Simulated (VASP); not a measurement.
# LaB2Rh3 (P6/mmm) in VASP: single point with PBEsol

Aim: the single point of LaB2Rh3 with PBEsol.

All numbers are computed with VASP 6.6.1; they aren't measurements. Logs are shortened: lines on timing, memory, paths and dates and some standing lists are left out, and cuts for length are marked.

## 1. The cell of the first run

It takes space group P6/mmm (No. 191, hexagonal). Conventional cell: a = 5.483 Å, b = 5.483 Å, c = 3.141 Å, α = 90.00°, β = 90.00°, γ = 120.00°. Within 4.1 Å of La (site symmetry 6/mmm) lie 2 La at 3.14 Å and 12 Rh at 3.16 Å and 6 B at 3.17 Å. B (site symmetry -6m2) has 6 Rh at 2.23 Å within 2.9 Å. Rh (site symmetry mmm) has 4 B at 2.23 Å and 4 Rh at 2.74 Å within 2.9 Å.

## 2. Single point, PBEsol

INCAR reads:

```
SYSTEM = LaB2Rh3
PREC     = Accurate       ! precision mode
ENCUT    = 520            ! plane-wave cutoff, eV
EDIFF    = 1E-7           ! SCF threshold, eV
ISMEAR   = -1             ! smearing method
SIGMA    = 0.1            ! smearing width, eV
LREAL    = .FALSE.        ! projectors in reciprocal space
LASPH    = .TRUE.         ! aspherical terms in the spheres
NELM     = 100            ! most SCF steps
ALGO     = Normal         ! electronic algorithm
ISIF     = 2              ! what is computed and relaxed
LWAVE    = .FALSE.        ! write WAVECAR
LCHARG   = .FALSE.        ! write CHGCAR
GGA      = PS             ! functional
NBANDS   = 40             ! bands
```

KPOINTS reads:

```
regular mesh
0
G
  5 5 7
  0 0 0
```

POSCAR reads:

```
LaB2Rh3
1.0
    5.4830000000      0.0000000000      0.0000000000
   -2.7415000000      4.7484172900      0.0000000000
    0.0000000000      0.0000000000      3.1410000000
La B Rh
1 2 3
Direct
    0.0000000000      0.0000000000      0.0000000000
    0.3333333333      0.6666666667      0.0000000000
    0.6666666667      0.3333333333      0.0000000000
    0.5000000000      0.0000000000      0.5000000000
    0.5000000000      0.5000000000      0.5000000000
    0.0000000000      0.5000000000      0.5000000000
```

Potentials or basis: VASP PAW PBE potentials, release 64 (La, B, Rh_pv).

The run is started by

```
$ cat potpaw_PBE.64/La/POTCAR potpaw_PBE.64/B/POTCAR potpaw_PBE.64/Rh_pv/POTCAR > POTCAR
$ mpirun -np 1 vasp_std > vasp.out
```

OUTCAR:

```text
SYSTEM = LaB2Rh3
   PREC = Accurate
   ENCUT = 520
   EDIFF = 1E-7
   ISMEAR = -1
   LREAL = .FALSE.
   LASPH = .TRUE.
   NELM = 100
   ISIF = 2
   GGA = PS

 ion  position               nearest neighbor table
   1  0.000  0.000  0.000-   4 3.16   4 3.16   4 3.16   4 3.16   5 3.16   6 3.16   6 3.16   6 3.16
                             6 3.16   5 3.16   5 3.16   5 3.16
   2  0.333  0.667  0.000-   6 2.23   6 2.23   4 2.23   4 2.23   5 2.23   5 2.23
   3  0.667  0.333  0.000-   6 2.23   6 2.23   4 2.23   4 2.23   5 2.23   5 2.23
   4  0.500  0.000  0.500-   2 2.23   3 2.23   2 2.23   3 2.23   5 2.74   6 2.74   5 2.74   6 2.74
                             1 3.16   1 3.16   1 3.16   1 3.16
   5  0.500  0.500  0.500-   2 2.23   3 2.23   2 2.23   3 2.23   6 2.74   6 2.74   4 2.74   4 2.74
                             1 3.16   1 3.16   1 3.16   1 3.16
   6  0.000  0.500  0.500-   2 2.23   3 2.23   2 2.23   3 2.23   5 2.74   5 2.74   4 2.74   4 2.74
                             1 3.16   1 3.16   1 3.16   1 3.16

  LATTYP: Found a hexagonal cell.
 ALAT       =     5.4830000000
 C/A-ratio  =     0.5728615721

  Lattice vectors:

 A1 = (   5.4830000000,   0.0000000000,   0.0000000000)
 A2 = (  -2.7415000000,   4.7484172900,   0.0000000000)
 A3 = (   0.0000000000,   0.0000000000,   3.1410000000)

Analysis of symmetry for initial positions (statically):
=====================================================================
 Subroutine PRICEL returns:
 Original cell was already a primitive cell.

 Routine SETGRP: Setting up the symmetry group for a
 hexagonal supercell.

 Subroutine GETGRP returns: Found 24 space group operations
 (whereof 24 operations were pure point group operations)
 out of a pool of 24 trial point group operations.

The static configuration has the point symmetry D_6h.

Analysis of symmetry for dynamics (positions and initial velocities):
=====================================================================
 Subroutine PRICEL returns:
 Original cell was already a primitive cell.

 Routine SETGRP: Setting up the symmetry group for a
 hexagonal supercell.

 Subroutine GETGRP returns: Found 24 space group operations
 (whereof 24 operations were pure point group operations)
 out of a pool of 24 trial point group operations.

The dynamic configuration has the point symmetry D_6h.

 Subroutine INISYM returns: Found 24 space group operations
 (whereof 24 operations are pure point group operations),
 and found     1 'primitive' translations

----------------------------------------------------------------------------------------

                                     Primitive cell

  volume of cell :      81.7777

  direct lattice vectors                    reciprocal lattice vectors
     5.483000000  0.000000000  0.000000000     0.182381908  0.105298243  0.000000000
    -2.741500000  4.748417290  0.000000000     0.000000000  0.210596487  0.000000000
     0.000000000  0.000000000  3.141000000     0.000000000  0.000000000  0.318369946

  length of vectors
     5.483000000  5.483000001  3.141000000     0.210596487  0.210596487  0.318369946

  position of ions in fractional coordinates (direct lattice)
     0.000000000  0.000000000  0.000000000
     0.333333333  0.666666667  0.000000000
     0.666666667  0.333333333  0.000000000
     0.500000000  0.000000000  0.500000000
     0.500000000  0.500000000  0.500000000
     0.000000000  0.500000000  0.500000000

  ion indices of the primitive-cell ions
   primitive index   ion index
                 1           1
                 2           2
                 3           3
                 4           4
                 5           5
                 6           6

----------------------------------------------------------------------------------------

 KPOINTS: regular mesh

Automatic generation of k-mesh.
 Grid dimensions read from file:
 generate k-points for:    5    5    7

 Generating k-lattice:

  Cartesian coordinates                     Fractional coordinates (reciprocal lattice)
     0.036476382  0.021059649  0.000000000     0.200000000  0.000000000  0.000000000
     0.000000000  0.042119297  0.000000000     0.000000000  0.200000000  0.000000000
     0.000000000  0.000000000  0.045481421     0.000000000  0.000000000  0.142857143

  Length of vectors
     0.042119297  0.042119297  0.045481421

  Shift w.r.t. Gamma in fractional coordinates (k-lattice)
     0.000000000  0.000000000  0.000000000

 Subroutine IBZKPT returns following result:
 ===========================================

 Found     20 irreducible k-points:

 Following reciprocal coordinates:
            Coordinates               Weight
  0.000000  0.000000  0.000000      1.000000
  0.200000  0.000000  0.000000      6.000000
  0.400000  0.000000  0.000000      6.000000
  0.200000  0.200000  0.000000      6.000000
  0.400000  0.200000  0.000000      6.000000
  0.000000  0.000000  0.142857      2.000000
[... 12 lines left out ...]
  0.200000  0.200000  0.428571     12.000000
  0.400000  0.200000  0.428571     12.000000
   k-points           NKPTS =     20   k-points in BZ     NKDIM =     20   number of bands    NBANDS=     40
   number of dos      NEDOS =    301   number of ions     NIONS =      6
   total plane-waves  NPLWV =  42336
   dimension x,y,z NGX =    42 NGY =   42 NGZ =   24
   dimension x,y,z NGXF=    84 NGYF=   84 NGZF=   48
   ions per type =               1   2   3
   NGX,Y,Z   is equivalent  to a cutoff of  12.73, 12.73, 12.70 a.u.
   NGXF,Y,Z  is equivalent  to a cutoff of  25.47, 25.47, 25.41 a.u.
 SYSTEM =  LaB2Rh3
   PREC   = accura    normal or accurate (medium, high low for compatibility)
   ISTART =      0    job   : 0-new  1-cont  2-samecut
   ICHARG =      2    charge: 1-file 2-atom 10-const
   ISPIN  =      1    spin polarized calculation?
   LNONCOLLINEAR =      F non collinear calculations
   LSORBIT =      F    spin-orbit coupling
   LASPH  =      T    aspherical Exc in radial PAW
   ENCUT  =  520.0 eV  38.22 Ry    6.18 a.u.  10.19 10.19  5.84*2*pi/ulx,y,z
   NELM   =    100;   NELMIN=  2; NELMDL= -5     # of ELM steps
   EDIFF  = 0.1E-06   stopping-criterion for ELM
   LREAL  =      F    real-space projection
   EDIFFG = 0.1E-05   stopping-criterion for IOM
   NSW    =      0    number of steps for IOM
   IBRION =     -1    ionic relax: 0-MD 1-quasi-New 2-CG
   NFREE  =      0    steps in history (QN), initial steepest desc. (CG)
   ISIF   =      2    stress and relaxation
   ISYM   =      2    0-nonsym 1-usesym 2-fastsym
   POTIM  = 0.5000    time-step for ionic-motion
   TEBEG  =    0.0;   TEEND  =   0.0 temperature during run
   PSTRESS=    0.0 pullay stress
   NELECT =      62.0000    total number of electrons
   NUPDOWN=      -1.0000    fix difference up-down
   EMIN   =  10.00;   EMAX   =-10.00  energy-range for DOS
   EFERMI =   0.00;   METHOD = LEGACY
   ISMEAR =    -1;   SIGMA  =   0.10  broadening in eV -4-tet -1-fermi 0-gaus
   EFERMI_NEDOS =   21; number of points for ismear=-14 and -15
   IALGO  =     38    algorithm
   IMIX   =      4    mixing-type and parameters
     AMIX     =   0.40;   BMIX     =  1.00
     AMIX_MAG =   1.60;   BMIX_MAG =  1.00
  volume/ion in A,a.u.               =      13.63        91.98
  Fermi-wavevector in a.u.,A,eV,Ry     =   1.492773  2.820932 30.318822  2.228371
  Thomas-Fermi vector in A             =   2.605258
   LORBIT       =      0    0 simple, 1 ext, 2 COOP (PROOUT), +10 PAW based schemes
   GGA     = PS    functional components
   LHFCALC =     F    Hartree Fock is set to
   AEXX    =    0.0000 exact exchange contribution
   IVDW    =     0    specifies the selected vdW correction
   LEPSILON=     F    determine dielectric tensor
   LRPA    =     F    only Hartree local field effects (RPA)
 non-spin polarized calculation
  energy-cutoff  :      520.00
  volume of cell :       81.78
 maximum number of plane-waves:      2215
 NGX is ok and might be reduce to    42
   NGX = 21   NGY = 21   NGZ = 11

 number of electron      61.9999981 magnetization

 Free energy of the ion-electron system (eV)
  ---------------------------------------------------
  ext. energy  EPLUGINS =         0.00000000
  ---------------------------------------------------
  free energy    TOTEN  =       -48.06501365 eV

  energy without entropy =      -47.95941641  energy(sigma->0) =      -48.01221503

 E-fermi :  10.8279     XC(G=0): -12.8690

 val. band max:       10.7939984737   @ k =   0.0000   0.0000   0.4286
 cond. band min:      10.8304828294   @ k =   0.0000   0.0000   0.2857
 fundamental gap:      0.0364843557
 Fermi energy:        10.8278673196

 k-point     1 :       0.0000    0.0000    0.0000
  band No.  band energies     occupation
      1     -36.2264      2.00000
      2     -35.8771      2.00000
      3     -35.8771      2.00000
      4     -35.7887      2.00000
      5     -35.7349      2.00000
      6     -35.7349      2.00000
[... 32 lines left out ...]
     39      13.7004      0.00000
     40      13.8805      0.00000

 k-point     2 :       0.2000    0.0000    0.0000
  band No.  band energies     occupation
      1     -36.1943      2.00000
      2     -35.8971      2.00000
      3     -35.8661      2.00000
      4     -35.7842      2.00000
      5     -35.7394      2.00000
      6     -35.7349      2.00000
[... 32 lines left out ...]
     39      13.7056      0.00000
     40      13.9083      0.00000

 k-point     3 :       0.4000    0.0000    0.0000
  band No.  band energies     occupation
      1     -36.1229      2.00000
      2     -35.9499      2.00000
      3     -35.8470      2.00000
      4     -35.7737      2.00000
      5     -35.7499      2.00000
      6     -35.7349      2.00000
[... 32 lines left out ...]
     39      13.9156      0.00000
     40      14.0457      0.00000

 k-point     4 :       0.2000    0.2000    0.0000
  band No.  band energies     occupation
      1     -36.1389      2.00000
      2     -35.9403      2.00000
      3     -35.8481      2.00000
      4     -35.7763      2.00000
      5     -35.7473      2.00000
      6     -35.7349      2.00000
[... 32 lines left out ...]
     39      13.8472      0.00000
     40      13.9335      0.00000
[... 600 lines left out ...]
     39      14.0392      0.00000
     40      14.0834      0.00000

 k-point    19 :       0.2000    0.2000    0.4286
  band No.  band energies     occupation
      1     -36.1298      2.00000
      2     -35.9318      2.00000
      3     -35.8575      2.00000
      4     -35.8401      2.00000
      5     -35.8253      2.00000
      6     -35.8116      2.00000
[... 32 lines left out ...]
     39      14.0311      0.00000
     40      14.1079      0.00000

 k-point    20 :       0.4000    0.2000    0.4286
  band No.  band energies     occupation
      1     -36.0694      2.00000
      2     -35.9863      2.00000
      3     -35.8475      2.00000
      4     -35.8353      2.00000
      5     -35.8277      2.00000
      6     -35.8116      2.00000
[... 32 lines left out ...]
     39      14.0627      0.00000
     40      14.0975      0.00000

------------------------ aborting loop because EDIFF is reached ----------------------------------------

  FORCE on cell =-STRESS in cart. coord.  units (eV):
  Direction    XX          YY          ZZ          XY          YZ          ZX
  --------------------------------------------------------------------------------------
  -------------------------------------------------------------------------------------
  Total       -2.0148575     -2.0148575     -2.4719082      0.0000000     -0.0000000      0.0000000
  in kB      -39.4747928    -39.4747928    -48.4292634      0.0000000     -0.0000000      0.0000000
  external PRESSURE =     -42.4596163 kB  Pullay stress =       0.0000000 kB

 VOLUME and BASIS-vectors are now :
 -----------------------------------------------------------------------------
  energy-cutoff  :      520.00
  volume of cell :       81.78
      direct lattice vectors                 reciprocal lattice vectors
     5.483000000  0.000000000  0.000000000     0.182381908  0.105298243  0.000000000
    -2.741500000  4.748417290  0.000000000     0.000000000  0.210596487  0.000000000
     0.000000000  0.000000000  3.141000000     0.000000000  0.000000000  0.318369946

 POSITION                                       TOTAL-FORCE (eV/Angst)
 -----------------------------------------------------------------------------------
      0.00000      0.00000      0.00000        -0.000000      0.000000      0.000000
     -0.00000      3.16561      0.00000         0.000000     -0.000000      0.000000
      2.74150      1.58281      0.00000        -0.000000      0.000000     -0.000000
      2.74150      0.00000      1.57050        -0.000000      0.000000      0.000000
      1.37075      2.37421      1.57050        -0.000000      0.000000      0.000000
     -1.37075      2.37421      1.57050        -0.000000      0.000000      0.000000
 -----------------------------------------------------------------------------------
    total drift:                                0.000000     -0.000000     -0.000000

  FREE ENERGIE OF THE ION-ELECTRON SYSTEM (eV)
  ---------------------------------------------------
  free  energy   TOTEN  =       -48.0650136536 eV

  energy  without entropy=      -47.9594164053  energy(sigma->0) =      -48.01221503
```

It took 2.7 min on 1 thread of Intel Xeon 8259CL, shared host; peak memory 0.24 GiB.

Results:

| Quantity | Value |
| --- | --- |
| Free energy | -48.0650 eV |
| Pressure | -4.2 GPa |
| Band gap on the k mesh | zero (bands 31 and 32 overlap by 1.01 eV) |

Caveat: the cell stands under tension; the PAW data sets were made with another functional, which shifts forces and pressure a little; spin-orbit coupling is left out, which moves the levels of the heavy elements.
